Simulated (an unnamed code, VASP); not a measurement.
# Cross-check of BeTe between VASP and the unnamed code, part 2 of 2

Wanted: the spread between two codes on one cell, functional and k mesh. The cell is taken from a series of VASP runs on this material, whose earlier steps may have relaxed, scaled or displaced it; both programs get it as it stands. Other levels of theory on this material are compared in a session of their own.

VASP 6.6.1 and the unnamed code.

So far. Step 3 (VASP: band structure, PBE): The run ends at a pressure of 4.52 GPa.

## 5. VASP: band structure, r2SCAN, spin-orbit coupling

Level of this step: r2SCAN, spin-orbit coupling; plane waves and PAW (Te, Be) (VASP).

The same path points are solved in both programs, so levels can be compared one by one.

Contents of INCAR:

```
SYSTEM = BeTe
PREC = Accurate
ENCUT = 350
EDIFF = 1E-06
NELM = 100
ISMEAR = 0
SIGMA = 0.03
LREAL = .FALSE.
ALGO = Normal
METAGGA = R2SCAN
LASPH = .TRUE.
LNONCOLLINEAR = .TRUE.
MAGMOM = 0 0 0 0 0 0
NBANDS = 20
GGA_COMPAT = .FALSE.
LSORBIT = .TRUE.
LORBIT = 11
LWAVE = .FALSE.
LCHARG = .FALSE.
KPAR = 4
```

Contents of POSCAR:

```
BeTe
1.0
    0.0000000000      2.7700000000      2.7700000000
    2.7700000000      0.0000000000      2.7700000000
    2.7700000000      2.7700000000      0.0000000000
Te Be
1 1
Direct
    0.7500000000      0.7500000000      0.7500000000
    0.0000000000      0.0000000000      0.0000000000
```

Contents of KPOINTS:

```
Automatic mesh
0
Gamma
6 6 6
0 0 0
```

Contents of KPOINTS_OPT:

```
Line mode
10
Line-mode
Reciprocal
  0.00000000   0.00000000   0.00000000 GAMMA
  0.50000000   0.00000000   0.50000000 X

  0.50000000   0.00000000   0.50000000 X
  0.50000000   0.25000000   0.75000000 W

  0.50000000   0.25000000   0.75000000 W
  0.37500000   0.37500000   0.75000000 K

  0.37500000   0.37500000   0.75000000 K
  0.00000000   0.00000000   0.00000000 GAMMA

  0.00000000   0.00000000   0.00000000 GAMMA
  0.50000000   0.50000000   0.50000000 L

  0.50000000   0.50000000   0.50000000 L
  0.62500000   0.25000000   0.62500000 U

  0.62500000   0.25000000   0.62500000 U
  0.50000000   0.25000000   0.75000000 W

  0.50000000   0.25000000   0.75000000 W
  0.50000000   0.50000000   0.50000000 L

  0.50000000   0.50000000   0.50000000 L
  0.37500000   0.37500000   0.75000000 K

  0.62500000   0.25000000   0.62500000 U
  0.50000000   0.00000000   0.50000000 X
```

The projector-augmented-wave data sets are Te and Be (PBE family, release 64).

Launch:

```
mpirun -np 4 vasp_ncl
```

Numbers of over 12 decimals in the logs are rounded to 6 here.

Output:

```text
[banner, memory and clock lines left out]
running    4 mpi-ranks, on    1 nodes
[...]
|                                                                             |
|               ----> ADVICE to this user running VASP <----                  |
|                                                                             |
|     You enforced a specific xc type in the INCAR file but a different       |
|     [... a line on the potential file left out ...]
|     I HOPE YOU KNOW WHAT YOU ARE DOING!                                     |
|                                                                             |

 LDA part: xc-table for (None), standard interpolation
 POSCAR, INCAR and KPOINTS ok, starting setup
[...]
entering main loop
       N       E                     dE             d eps       ncg     rms          rms(c)
DAV:   1    -0.423661947729E+01   -0.42366E+01   -0.23569E+03   880   0.493E+02
DAV:   2    -0.303853085057E+02   -0.26149E+02   -0.24093E+02  1180   0.103E+02
[...]
DAV:  13    -0.307176137970E+02   -0.15158E-06   -0.17484E-07   808   0.341E-03
   1 F= -.30717614E+02 E0= -.30717614E+02  d E =-.142189E-23  mag=    -0.0000     0.0000    -0.0000
 Start KPOINTS_OPT (optional k-point list driver)
k-point batch [1-22\100]
       N       E                     dE             ncg
DAV:   1     0.624620163049E+03   -0.33595E+04      880
DAV:   2     0.725464815583E+02   -0.55207E+03     1176
DAV:   3     0.448310651739E+02   -0.27715E+02     1172
DAV:   4     0.444381980461E+02   -0.39287E+00     1188
DAV:   5     0.444317105927E+02   -0.64875E-02     1088
DAV:   6     0.444314642814E+02   -0.24631E-03     1232
DAV:   7     0.444314551821E+02   -0.90993E-05      992
DAV:   8     0.444314547759E+02   -0.40616E-06      924
[...]
k-point batch [89-100\100]
       N       E                     dE             ncg
DAV:   1     0.235590144886E+04   -0.26245E+04      480
DAV:   2     0.207154414579E+04   -0.28436E+03      628
DAV:   3     0.205789178556E+04   -0.13652E+02      684
DAV:   4     0.205768921073E+04   -0.20257E+00      588
DAV:   5     0.205768499436E+04   -0.42164E-02      636
DAV:   6     0.205768483292E+04   -0.16145E-03      608
DAV:   7     0.205768482986E+04   -0.30526E-05      596
DAV:   8     0.205768482973E+04   -0.13163E-06      456
```

Hardware: 4 MPI ranks of AMD EPYC 7R43 (Zen 3), shared host.

Parts of OUTCAR (step 5):

```text
  Total        1.2026276      1.2026276      1.2026276      0.0000000      0.0000000      0.0000000
  in kB       45.3286142     45.3286142     45.3286142      0.0000000      0.0000000      0.0000000
  external PRESSURE =      45.3286142 kB  Pullay stress =       0.0000000 kB

 POSITION                                       TOTAL-FORCE (eV/Angst)
 -----------------------------------------------------------------------------------
      4.15500      4.15500      4.15500        -0.000000     -0.000000     -0.000000
      0.00000      0.00000      0.00000         0.000000      0.000000      0.000000
 -----------------------------------------------------------------------------------
    total drift:                               -0.000000     -0.000000     -0.000000

  FREE ENERGIE OF THE ION-ELECTRON SYSTEM (eV)
  ---------------------------------------------------
  free  energy   TOTEN  =       -30.7176137970 eV

  energy  without entropy=      -30.7176137970  energy(sigma->0) =      -30.71761380

 magnetization (x)
# of ion       s       p       d       tot
------------------------------------------
    1       -0.000   0.000  -0.000  -0.000
    2       -0.000  -0.000   0.000  -0.000
--------------------------------------------------
tot         -0.000  -0.000  -0.000  -0.000

 magnetization (y)
# of ion       s       p       d       tot
------------------------------------------
    1        0.000   0.000   0.000   0.000
    2        0.000   0.000   0.000   0.000
--------------------------------------------------
tot          0.000   0.000   0.000   0.000

 magnetization (z)
# of ion       s       p       d       tot
------------------------------------------
    1        0.000  -0.000   0.000  -0.000
    2       -0.000   0.000   0.000  -0.000
--------------------------------------------------
tot         -0.000  -0.000   0.000  -0.000

[... 1 part as in an earlier step ...]

[... 2 further parts left out ...]
[key lines of the parts left out:]
E-fermi :   6.0155
```

The run ends at a pressure of 4.53 GPa.

## 6. The unnamed code: band structure, r2SCAN, spin-orbit coupling

The same cell, functional, mesh and smearing now go to the unnamed code, which takes its cutoff from its data sets.

The cell is taken from a series of VASP runs on this material, whose earlier steps may have relaxed, scaled or displaced it; both programs get it as it stands.

Contents of input.yaml:

```yaml
crystal:
  lattice:
    - [0.0, 2.77, 2.77]
    - [2.77, 0.0, 2.77]
    - [2.77, 2.77, 0.0]
  atoms:
    - { symbol: Te, position: [0.75, 0.75, 0.75] }
    - { symbol: Be, position: [0.0, 0.0, 0.0] }
hamiltonian:
  xc: r2scan
  pseudopotentials: { kind: paw_fr }
magnetization:
  noncollinear: true
  spin_orbit: true
kpoints:
  mp_grid: { grid: [6, 6, 6] }
  band_path:
    path:
      - [0.0, 0.0, 0.0]
      - [0.16667, 0.0, 0.16667]
      - [0.33333, 0.0, 0.33333]
      - [0.5, 0.0, 0.5]
      - [0.5, 0.08333, 0.58333]
      - [0.5, 0.19444, 0.69444]
      - [0.5, 0.25, 0.75]
      - [0.45833, 0.29167, 0.75]
      - [0.40278, 0.34722, 0.75]
      - [0.375, 0.375, 0.75]
      - [0.20833, 0.20833, 0.41667]
      - [0.08333, 0.08333, 0.16667]
      - [0.0, 0.0, 0.0]
      - [0.22222, 0.22222, 0.22222]
      - [0.38889, 0.38889, 0.38889]
      - [0.51389, 0.47222, 0.51389]
      - [0.55556, 0.38889, 0.55556]
      - [0.61111, 0.27778, 0.61111]
      - [0.61111, 0.25, 0.63889]
      - [0.56944, 0.25, 0.68056]
      - [0.51389, 0.25, 0.73611]
      - [0.5, 0.27778, 0.72222]
      - [0.5, 0.38889, 0.61111]
      - [0.5, 0.47222, 0.52778]
      - [0.48611, 0.48611, 0.52778]
      - [0.43056, 0.43056, 0.63889]
      - [0.38889, 0.38889, 0.72222]
      - [0.59722, 0.19444, 0.59722]
      - [0.55556, 0.11111, 0.55556]
      - [0.5, 0.0, 0.5]
    npoints: 1
scf:
  occupations: { method: gaussian, width: 0.03 }
  n_extra_bands: 14
output:
  forces: true
  stress: true
  eigenvalues: true
  write_density: true
  write_potential: true
  elf: true
  volumetric_format: npy
```

Launch:

```
dft run input.yaml --threads 2 --pin off --max-ram 4608MiB --backend cpu --events-out ev --progress --plain --runs-dir out
```

Output:

```text
[...]
non-collinear run that drives no moment, with spin-orbit: no starting moment large enough to seed its density (crystal.atoms[].spin), no starting occupations that ask for one, no magnetisation constraint and no magnetic field, so the semilocal B_xc is pinned to zero
Crystal: 2 atoms, lattice volume = 42.508 Å³
[...]
k-point 1: bands = [... 14 lower, 7.2848, 7.2848, 7.7853, 7.7869, 11.9907, 11.9907, 12.4771, 12.4771, ... 10 higher]
  k-point 2: bands = [... 14 lower, 6.6501, 6.6501, 7.1626, 7.1643, 11.7400, 11.7400, 12.9572, 12.9572, ... 10 higher]
  k-point 15: bands = [... 14 lower, 3.9844, 4.2621, 4.5667, 4.6121, 12.0462, 12.0533, 12.5897, 12.6625, ... 10 higher]
[key lines of the parts left out:]
SCF converged after 7 iterations
Magnetization: |M| = 0.0000 μB,  M = (+0.0000, +0.0000, +0.0000) μB
Free energy (F): -7077.638490 eV
Fermi energy:    9.196700 eV
P = ⅓ Tr σ = 4.2591 GPa (42.591 kbar)
```

It took 7.8 s on 2 threads of Intel Xeon 6975P-C (Granite Rapids), shared host; peak memory 0.59 GiB; 14 s of CPU time.

## 7. Side by side

What differs besides the data sets and the points named for the pairs above, as far as they apply: spin-orbit coupling enters by fully relativistic files in the unnamed code and inside the spheres in VASP; VASP keeps PBE cores, the unnamed code makes them for the functional; the data sets hold 18 valence electrons in the unnamed code (fully relativistic PAW (standard-fr) files) and 8 in VASP; the cutoff is 500 eV in the unnamed code and 350 eV in VASP. Total energies have different zeros and are not compared.

The two programs side by side:

| quantity | unnamed code | VASP | difference |
| --- | --- | --- | --- |
| pressure (GPa) | 4.26 | 4.53 | -0.27 |
| gap over the path points (eV) | 1.923 | 1.909 | +0.014 |

Levels at points of the path, from each program's valence-band top (eV; 6 filled, then empty):

| k (reciprocal lattice) | unnamed code | VASP |
| --- | --- | --- |
| 0.000 0.000 0.000 | -0.95 -0.95 0.00 0.00 0.00 0.00 3.65 3.65 3.70 3.70 3.70 3.70 | -0.92 -0.92 0.00 0.00 0.00 0.00 3.64 3.64 3.68 3.68 3.68 3.68 |
| 0.167 0.000 0.167 | -2.27 -2.27 -1.50 -1.50 -1.19 -1.19 3.06 3.06 5.28 5.28 5.51 5.51 | -2.25 -2.25 -1.50 -1.50 -1.19 -1.19 3.04 3.04 5.27 5.27 5.49 5.49 |
| 0.333 0.000 0.333 | -4.66 -4.66 -2.94 -2.94 -2.54 -2.54 2.23 2.23 3.53 3.53 8.25 8.25 | -4.66 -4.66 -2.94 -2.94 -2.55 -2.55 2.22 2.22 3.51 3.51 8.22 8.22 |
| 0.500 0.000 0.500 | -5.96 -5.96 -3.44 -3.44 -3.04 -3.04 1.92 1.92 2.63 2.63 10.45 10.45 | -5.96 -5.96 -3.44 -3.44 -3.05 -3.05 1.91 1.91 2.62 2.62 10.43 10.43 |
| 0.500 0.083 0.583 | -5.89 -5.83 -3.71 -3.59 -3.27 -3.26 2.46 2.46 3.10 3.15 9.64 9.81 | -5.89 -5.83 -3.70 -3.59 -3.28 -3.27 2.44 2.44 3.09 3.14 9.62 9.81 |
| 0.500 0.194 0.694 | -5.60 -5.37 -4.44 -4.10 -3.76 -3.71 4.38 4.39 4.88 4.95 7.12 7.17 | -5.60 -5.38 -4.44 -4.10 -3.77 -3.72 4.37 4.38 4.85 4.92 7.11 7.16 |
| 0.500 0.250 0.750 | -5.52 -5.19 -4.68 -4.22 -3.83 -3.78 5.38 5.41 5.75 5.77 6.04 6.04 | -5.52 -5.19 -4.67 -4.23 -3.84 -3.79 5.37 5.39 5.70 5.74 6.02 6.03 |
| 0.458 0.292 0.750 | -5.57 -5.29 -4.66 -4.30 -3.58 -3.50 4.25 4.33 5.61 5.70 6.77 6.85 | -5.57 -5.29 -4.66 -4.31 -3.59 -3.50 4.24 4.32 5.59 5.67 6.76 6.83 |
| 0.403 0.347 0.750 | -5.66 -5.43 -4.74 -4.44 -2.91 -2.87 2.89 2.94 5.47 5.56 8.03 8.16 | -5.66 -5.43 -4.74 -4.45 -2.91 -2.87 2.88 2.92 5.45 5.54 8.00 8.13 |
| 0.375 0.375 0.750 | -5.67 -5.45 -4.75 -4.46 -2.77 -2.76 2.69 2.72 5.45 5.54 8.39 8.44 | -5.67 -5.45 -4.75 -4.47 -2.77 -2.76 2.68 2.70 5.43 5.52 8.36 8.42 |

Among the levels compared at these points, filled levels agree within 27 meV and empty ones within 44 meV.

## 8. Results

```yaml
difference_in_gap_over_the_path_points_band_structure_pbe: 0.018 eV
difference_in_gap_over_the_path_points_band_structure_r2scan_spin_orbit_coupling: 0.014 eV
```

What this shows: The difference in gap over the path points is 0.018 eV (band structure, PBE), within the 0.08 eV picked in this series as the mark of a large difference. 3 further runs of this series are not shown here. Such differences can come from data sets, numerical settings and the points named under the comparisons, not from the functional's error against experiment.

[Lines on the potential files, build, host, timing and source positions are cut from VASP's logs without a mark.]

[Logs are printed without paths, hosts, clocks, repeated set-up lines and the standing remarks that a program may print on its own settings, such as how far it seeks lower states.]

[Hosts, paths, dates, database ids (printed as entryN), source tags and the programs' standing remarks are cut or masked in the printed files.]
